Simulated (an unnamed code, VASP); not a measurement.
# Cross-check of CrSBr between VASP and the unnamed code

Wanted: the spread between two codes on one cell, functional and k mesh.

Calculated with the unnamed code; plane waves, with VASP 6.6.1 beside it; band structure at HSE06.

In doubt: where a d or f shell is part filled, a hybrid can land on a higher state, so the values of those runs are not to be relied on.

**1. The structure**

Symmetry: Pmmn, No. 59, orthorhombic system. The conventional cell has a = 3.540 Å, b = 4.755 Å, c = 8.394 Å, α = 90.00°, β = 90.00°, γ = 90.00°. Nearest to Cr lie 4 S at 2.39 to 2.42 Å and 2 Br at 2.51 Å. Nearest to S lie 4 Cr at 2.39 to 2.42 Å. Br has 2 Cr at 2.51 Å nearest. Farther neighbours and most contacts between anions are not listed.

Structure file:

```xyz
6
Lattice="3.5405 0.0000 0.0000 0.0000 4.7555 0.0000 0.0000 0.0000 8.3940" Properties=species:S:1:pos:R:3 pbc="T T T"
Cr    1.7702    0.0000    7.3762
Cr    0.0000    2.3777    1.0178
S     1.7702    2.3777    7.8023
S     0.0000    0.0000    0.5918
Br    0.0000    0.0000    5.5901
Br    1.7702    2.3777    2.8040
```

**2. VASP: band structure, HSE06**

Levels along a path test the potential and the projectors away from the mesh points.

Lines of VASP's logs that name or quote its potential files are left out.

Input file INCAR:

```
SYSTEM = CrSBr
PREC = Accurate
ENCUT = 400
EDIFF = 1E-06
NELM = 100
ISMEAR = 0
SIGMA = 0.02
LREAL = .FALSE.
ALGO = Normal
LHFCALC = .TRUE.
AEXX = 0.25
GGA = PE
HFSCREEN = 0.2
LASPH = .TRUE.
NBANDS = 38
ISPIN = 2
MAGMOM = 3.17 3.17 -0.2 -0.2 -0.06 -0.06
LMAXMIX = 4
PRECFOCK = Fast
LORBIT = 11
LWAVE = .FALSE.
LCHARG = .FALSE.
KPAR = 2
```

Input file POSCAR:

```
CrSBr
1.0
    3.5404561400      0.0000000000      0.0000000000
    0.0000000000      4.7554718500      0.0000000000
    0.0000000000      0.0000000000      8.3940423500
Cr S Br
2 2 2
Direct
    0.5000000000      0.0000000000      0.8787434000
    0.0000000000      0.5000000000      0.1212566000
    0.5000000000      0.5000000000      0.9295014300
    0.0000000000      0.0000000000      0.0704985700
    0.0000000000      0.0000000000      0.6659578600
    0.5000000000      0.5000000000      0.3340421400
```

Input file KPOINTS:

```
Automatic mesh
0
Gamma
4 3 2
0 0 0
```

Input file KPOINTS_OPT:

```
Line mode
6
Line-mode
Reciprocal
  0.00000000   0.00000000   0.00000000 GAMMA
  0.50000000   0.00000000   0.00000000 X

  0.50000000   0.00000000   0.00000000 X
  0.50000000   0.50000000   0.00000000 S

  0.50000000   0.50000000   0.00000000 S
  0.00000000   0.50000000   0.00000000 Y

  0.00000000   0.50000000   0.00000000 Y
  0.00000000   0.00000000   0.00000000 GAMMA

  0.00000000   0.00000000   0.00000000 GAMMA
  0.00000000   0.00000000   0.50000000 Z

  0.00000000   0.00000000   0.50000000 Z
  0.50000000   0.00000000   0.50000000 U

  0.50000000   0.00000000   0.50000000 U
  0.50000000   0.50000000   0.50000000 R

  0.50000000   0.50000000   0.50000000 R
  0.00000000   0.50000000   0.50000000 T

  0.00000000   0.50000000   0.50000000 T
  0.00000000   0.00000000   0.50000000 Z

  0.00000000   0.50000000   0.00000000 Y
  0.00000000   0.50000000   0.50000000 T

  0.50000000   0.00000000   0.50000000 U
  0.50000000   0.00000000   0.00000000 X

  0.50000000   0.50000000   0.00000000 S
  0.50000000   0.50000000   0.50000000 R
```

Potentials, in the order of the species: Cr_pv, S and Br (PBE family, release 64).

Started as:

```
> mpirun -np 8 vasp_std
```

Numbers of over 12 decimals in the logs are rounded to 6 here.

Log:

```text
[banner, memory and clock lines left out]
running    8 mpi-ranks, on    1 nodes
 distrk:  each k-point on    4 cores,    2 groups
 distr:  one band on    1 cores,    4 groups

 POSCAR found type information on POSCAR CrS Br
 POSCAR found :  3 types and       6 ions
|                                                                             |
|           W    W    AA    RRRRR   N    N  II  N    N   GGGG   !!!           |
|           W    W   A  A   R    R  NN   N  II  NN   N  G    G  !!!           |
|           W    W  A    A  R    R  N N  N  II  N N  N  G       !!!           |
|           W WW W  AAAAAA  RRRRR   N  N N  II  N  N N  G  GGG   !            |
|           WW  WW  A    A  R   R   N   NN  II  N   NN  G    G                |
|           W    W  A    A  R    R  N    N  II  N    N   GGGG   !!!           |
|                                                                             |
|     For optimal performance we recommend to set                             |
|       NCORE = 2 up to number-of-cores-per-socket                            |
|     NCORE specifies how many cores store one orbital (NPAR=cpu/NCORE).      |
|     This setting can greatly improve the performance of VASP for DFT.       |
|     The default, NCORE=1 might be grossly inefficient on modern             |
|     multi-core architectures or massively parallel machines. Do your        |
|     Unfortunately you need to use the default for GW and RPA                |
|     calculations (for HF NCORE is supported but not extensively tested      |
|     yet).                                                                   |
|                                                                             |

 LDA part: xc-table for (Slater+PW92), standard interpolation
|                                                                             |
|           W    W    AA    RRRRR   N    N  II  N    N   GGGG   !!!           |
|           W    W   A  A   R    R  NN   N  II  NN   N  G    G  !!!           |
|           W    W  A    A  R    R  N N  N  II  N N  N  G       !!!           |
|           W WW W  AAAAAA  RRRRR   N  N N  II  N  N N  G  GGG   !            |
|           WW  WW  A    A  R   R   N   NN  II  N   NN  G    G                |
|           W    W  A    A  R    R  N    N  II  N    N   GGGG   !!!           |
|                                                                             |
|     The number of bands has been changed from the values supplied in        |
|     The orbitals not found in the WAVECAR file will be initialized with     |
|     random numbers, which is usually adequate. For correlated               |
|     calculations, however, you should redo the groundstate calculation.     |
|     I found NBANDS = 38. Now, NBANDS = 40.                                  |
|                                                                             |

 found WAVECAR, reading the header
  number of bands has changed, file:    38 present:    40
  trying to continue reading WAVECAR, but it might fail
 POSCAR, INCAR and KPOINTS ok, starting setup
 FFT: planning ... GRIDC
 FFT: planning ... GRID_SOFT
 FFT: planning ... GRID
 reading WAVECAR
 random initialization beyond band           38
 the WAVECAR file was read successfully
 initial charge from wavefunction
 entering main loop
       N       E                     dE             d eps       ncg     rms          rms(c)
DAV:   1    -0.469738505913E+02   -0.46974E+02   -0.22442E+00  1928   0.118E+01    0.406E+00
DAV:   2    -0.469785822211E+02   -0.47316E-02   -0.90667E-01  2008   0.823E+00    0.367E+00
DAV:   3    -0.470099256913E+02   -0.31343E-01   -0.17106E-01  2280   0.208E+00    0.255E+00
DAV:   4    -0.470066015841E+02    0.33241E-02   -0.27586E-02  2384   0.170E+00    0.139E+00
DAV:   5    -0.470069470274E+02   -0.34544E-03   -0.21704E-03  2256   0.326E-01    0.790E-01
DAV:   6    -0.470066740675E+02    0.27296E-03   -0.56924E-04  2584   0.220E-01    0.472E-01
DAV:   7    -0.470066690730E+02    0.49945E-05   -0.28007E-04  2288   0.158E-01    0.285E-01
DAV:   8    -0.470066617825E+02    0.72905E-05   -0.71175E-05  2440   0.630E-02    0.159E-01
DAV:   9    -0.470066620349E+02   -0.25238E-06   -0.13550E-05  2264   0.267E-02    0.913E-02
DAV:  10    -0.470066617968E+02    0.23802E-06   -0.35697E-06  2152   0.112E-02
   1 F= -.47006662E+02 E0= -.47006662E+02  d E =-.101153E-46  mag=     6.0000
 Start KPOINTS_OPT (optional k-point list driver)
k-point batch [1-12\72]
       N       E                     dE             ncg
DAV:   1    -0.177571117966E+04   -0.14877E+05     2120
DAV:   2    -0.722072078871E+04   -0.54450E+04     2112
DAV:   3    -0.769072446162E+04   -0.47000E+03     2168
DAV:   4    -0.770569767664E+04   -0.14973E+02     2296
DAV:   5    -0.770610124163E+04   -0.40356E+00     2976
DAV:   6    -0.770612316388E+04   -0.21922E-01     2944
DAV:   7    -0.770612387367E+04   -0.70979E-03     2912
DAV:   8    -0.770612389632E+04   -0.22641E-04     2352
DAV:   9    -0.770612389712E+04   -0.80255E-06     1664
[...]
k-point batch [61-72\72]
       N       E                     dE             ncg
DAV:   1    -0.190680884676E+04   -0.19594E+05     2144
DAV:   2    -0.726558940808E+04   -0.53588E+04     2104
DAV:   3    -0.772221592684E+04   -0.45663E+03     2136
DAV:   4    -0.773637366762E+04   -0.14158E+02     2304
DAV:   5    -0.773676174771E+04   -0.38808E+00     2984
DAV:   6    -0.773678303272E+04   -0.21285E-01     2888
DAV:   7    -0.773678376338E+04   -0.73066E-03     2928
DAV:   8    -0.773678379237E+04   -0.28988E-04     2360
DAV:   9    -0.773678379342E+04   -0.10548E-05     1752
DAV:  10    -0.773678379351E+04   -0.82016E-07     1408
```

Hardware: 8 MPI ranks of Intel Xeon 6975P-C (Granite Rapids), shared host.

OUTCAR, selected parts (step 2):

```text
ion  position               nearest neighbor table
   1  0.500  0.000  0.879-   4 2.39   4 2.39   3 2.42   3 2.42   5 2.51   5 2.51
   2  0.000  0.500  0.121-   3 2.39   3 2.39   4 2.42   4 2.42   6 2.51   6 2.51
   3  0.500  0.500  0.930-   2 2.39   2 2.39   1 2.42   1 2.42
   4  0.000  0.000  0.070-   1 2.39   1 2.39   2 2.42   2 2.42
   5  0.000  0.000  0.666-   1 2.51   1 2.51
   6  0.500  0.500  0.334-   2 2.51   2 2.51

  LATTYP: Found a simple orthorhombic cell.
 ALAT       =     3.5404561400
 B/A-ratio  =     1.3431805570
 C/A-ratio  =     2.3708929070

 Subroutine GETGRP returns: Found  8 space group operations
 (whereof  4 operations were pure point group operations)

The static configuration has the point symmetry C_2v.
 The point group associated with its full space group is D_2h.

 Found     12 irreducible k-points:

   k-points           NKPTS =     12   k-points in BZ     NKDIM =     24   number of bands    NBANDS=     40

   dimension x,y,z NGX =    24 NGY =   32 NGZ =   56
   dimension x,y,z NGXF=    48 NGYF=   64 NGZF=  112

   ENCUT  =  400.0 eV  29.40 Ry    5.42 a.u.   5.77  7.75 13.69*2*pi/ulx,y,z

   NELECT =      50.0000    total number of electrons

 k-points in reciprocal lattice and weights: Automatic mesh
   0.00000000  0.00000000  0.00000000       0.042
   0.25000000  0.00000000  0.00000000       0.083
   0.50000000  0.00000000  0.00000000       0.042
   0.00000000  0.33333333  0.00000000       0.083
   0.25000000  0.33333333  0.00000000       0.167
   0.50000000  0.33333333  0.00000000       0.083
   0.00000000  0.00000000  0.50000000       0.042
   0.25000000  0.00000000  0.50000000       0.083
   0.50000000  0.00000000  0.50000000       0.042
   0.00000000  0.33333333  0.50000000       0.083
   0.25000000  0.33333333  0.50000000       0.167
   0.50000000  0.33333333  0.50000000       0.083

  exchange ACFDT corr.  =         0.00000000  see jH, gK, PRB 81, 115126

 average (electrostatic) potential at core
       1 -67.9142       2 -67.9142       3 -84.8229       4 -84.8229       5 -58.7530
       6 -58.7530

 E-fermi :   2.0124

 spin component 1
 k-point     1 :       0.0000    0.0000    0.0000
  band No.  band energies     occupation
    ...
     24       0.2313      1.00000
     25       1.1544      1.00000
     26       1.2183      1.00000
     27       1.6793      1.00000
     28       1.8125      1.00000
     29       3.7543      0.00000
     30       3.8169      0.00000
     31       5.1054      0.00000
     32       5.3166      0.00000
     33       8.1721      0.00000
    ...

 k-point     2 :       0.2500    0.0000    0.0000
  band No.  band energies     occupation
    ...
     24       0.0658      1.00000
     25       0.8452      1.00000
     26       0.9053      1.00000
     27       0.9702      1.00000
     28       1.6087      1.00000
     29       3.7736      0.00000
     30       3.8083      0.00000
     31       4.7145      0.00000
     32       4.7474      0.00000
     33       9.0600      0.00000
    ...

 k-point     3 :       0.5000    0.0000    0.0000
  band No.  band energies     occupation
    ...
     24      -0.0572      1.00000
     25       0.2889      1.00000
     26       0.2889      1.00000
     27       0.8977      1.00000
     28       0.8977      1.00000
     29       3.6872      0.00000
     30       3.6872      0.00000
     31       5.1744      0.00000
     32       5.1744      0.00000
     33       8.5226      0.00000
    ...

 k-point     4 :       0.0000    0.3333    0.0000
  band No.  band energies     occupation
    ...
     24       0.5029      1.00000
     25       0.6025      1.00000
     26       0.6230      1.00000
     27       1.2813      1.00000
     28       1.4377      1.00000
     29       4.9973      0.00000
     30       5.2429      0.00000
     31       5.3854      0.00000
     32       5.8508      0.00000
     33       8.6352      0.00000
    ...

 k-point     5 :       0.2500    0.3333    0.0000
  band No.  band energies     occupation
    ...
     24       0.3144      1.00000
     25       0.4555      1.00000
     26       0.4922      1.00000
     27       0.9664      1.00000
     28       1.0993      1.00000
     29       4.6848      0.00000
     30       4.7409      0.00000
     31       5.2413      0.00000
     32       5.9223      0.00000
     33       9.6553      0.00000
    ...

 k-point     6 :       0.5000    0.3333    0.0000
  band No.  band energies     occupation
    ...
     24      -0.2255      1.00000
     25       0.0887      1.00000
     26       0.0887      1.00000
     27       0.6090      1.00000
     28       0.6090      1.00000
     29       5.2525      0.00000
     30       5.2525      0.00000
     31       5.3385      0.00000
     32       5.3385      0.00000
     33       9.5936      0.00000
    ...

  energy-cutoff  :      400.00
  volume of cell :      141.33
      direct lattice vectors                 reciprocal lattice vectors
     3.540456140  0.000000000  0.000000000     0.282449481  0.000000000  0.000000000
     0.000000000  4.755471850  0.000000000     0.000000000  0.210284075  0.000000000
     0.000000000  0.000000000  8.394042350     0.000000000  0.000000000  0.119132113

 POSITION                                       TOTAL-FORCE (eV/Angst)
 -----------------------------------------------------------------------------------
      1.77023      0.00000      7.37621         0.000000      0.000000     -0.067406
      0.00000      2.37774      1.01783         0.000000      0.000000      0.067406
      1.77023      2.37774      7.80227         0.000000      0.000000      0.049624
      0.00000      0.00000      0.59177         0.000000      0.000000     -0.049624
      0.00000      0.00000      5.59008         0.000000      0.000000      0.125299
      1.77023      2.37774      2.80396         0.000000      0.000000     -0.125299
 -----------------------------------------------------------------------------------
    total drift:                               -0.000005     -0.000003      0.000030

  FREE ENERGIE OF THE ION-ELECTRON SYSTEM (eV)
  ---------------------------------------------------
  free  energy   TOTEN  =       -47.0066617968 eV

  energy  without entropy=      -47.0066617968  energy(sigma->0) =      -47.00666180

 total charge
# of ion       s       p       d       tot
------------------------------------------
    1        0.301   6.281   3.968  10.550
    2        0.301   6.281   3.968  10.550
    3        1.321   2.452   0.000   3.773
    4        1.321   2.452   0.000   3.773
    5        1.608   3.290   0.019   4.917
    6        1.608   3.290   0.019   4.917
--------------------------------------------------
tot          6.459  24.045   7.974  38.479

 magnetization (x)
# of ion       s       p       d       tot
------------------------------------------
    1        0.045   0.042   2.976   3.063
    2        0.045   0.042   2.976   3.063
    3       -0.013  -0.144   0.000  -0.157
    4       -0.013  -0.144   0.000  -0.157
    5       -0.001  -0.033   0.004  -0.030
    6       -0.001  -0.033   0.004  -0.030
--------------------------------------------------
tot          0.062  -0.270   5.959   5.752

[... 6 further parts left out ...]
```

Experiment finds antiferromagnetic order in this phase (below 132 K, arxiv:2007.10715), so this ferromagnetic run describes another state. Spin-orbit coupling is off here; it would split degenerate levels.

(Part 1 of 2 ends here.)

[Lines on the potential files, build, host, timing and source positions are cut from VASP's logs without a mark.]

[Logs are printed without paths, hosts, clocks, repeated set-up lines and the standing remarks that a program may print on its own settings, such as how far it seeks lower states.]

[Hosts, paths, dates, database ids (printed as entryN), source tags and the programs' standing remarks are cut or masked in the printed files.]
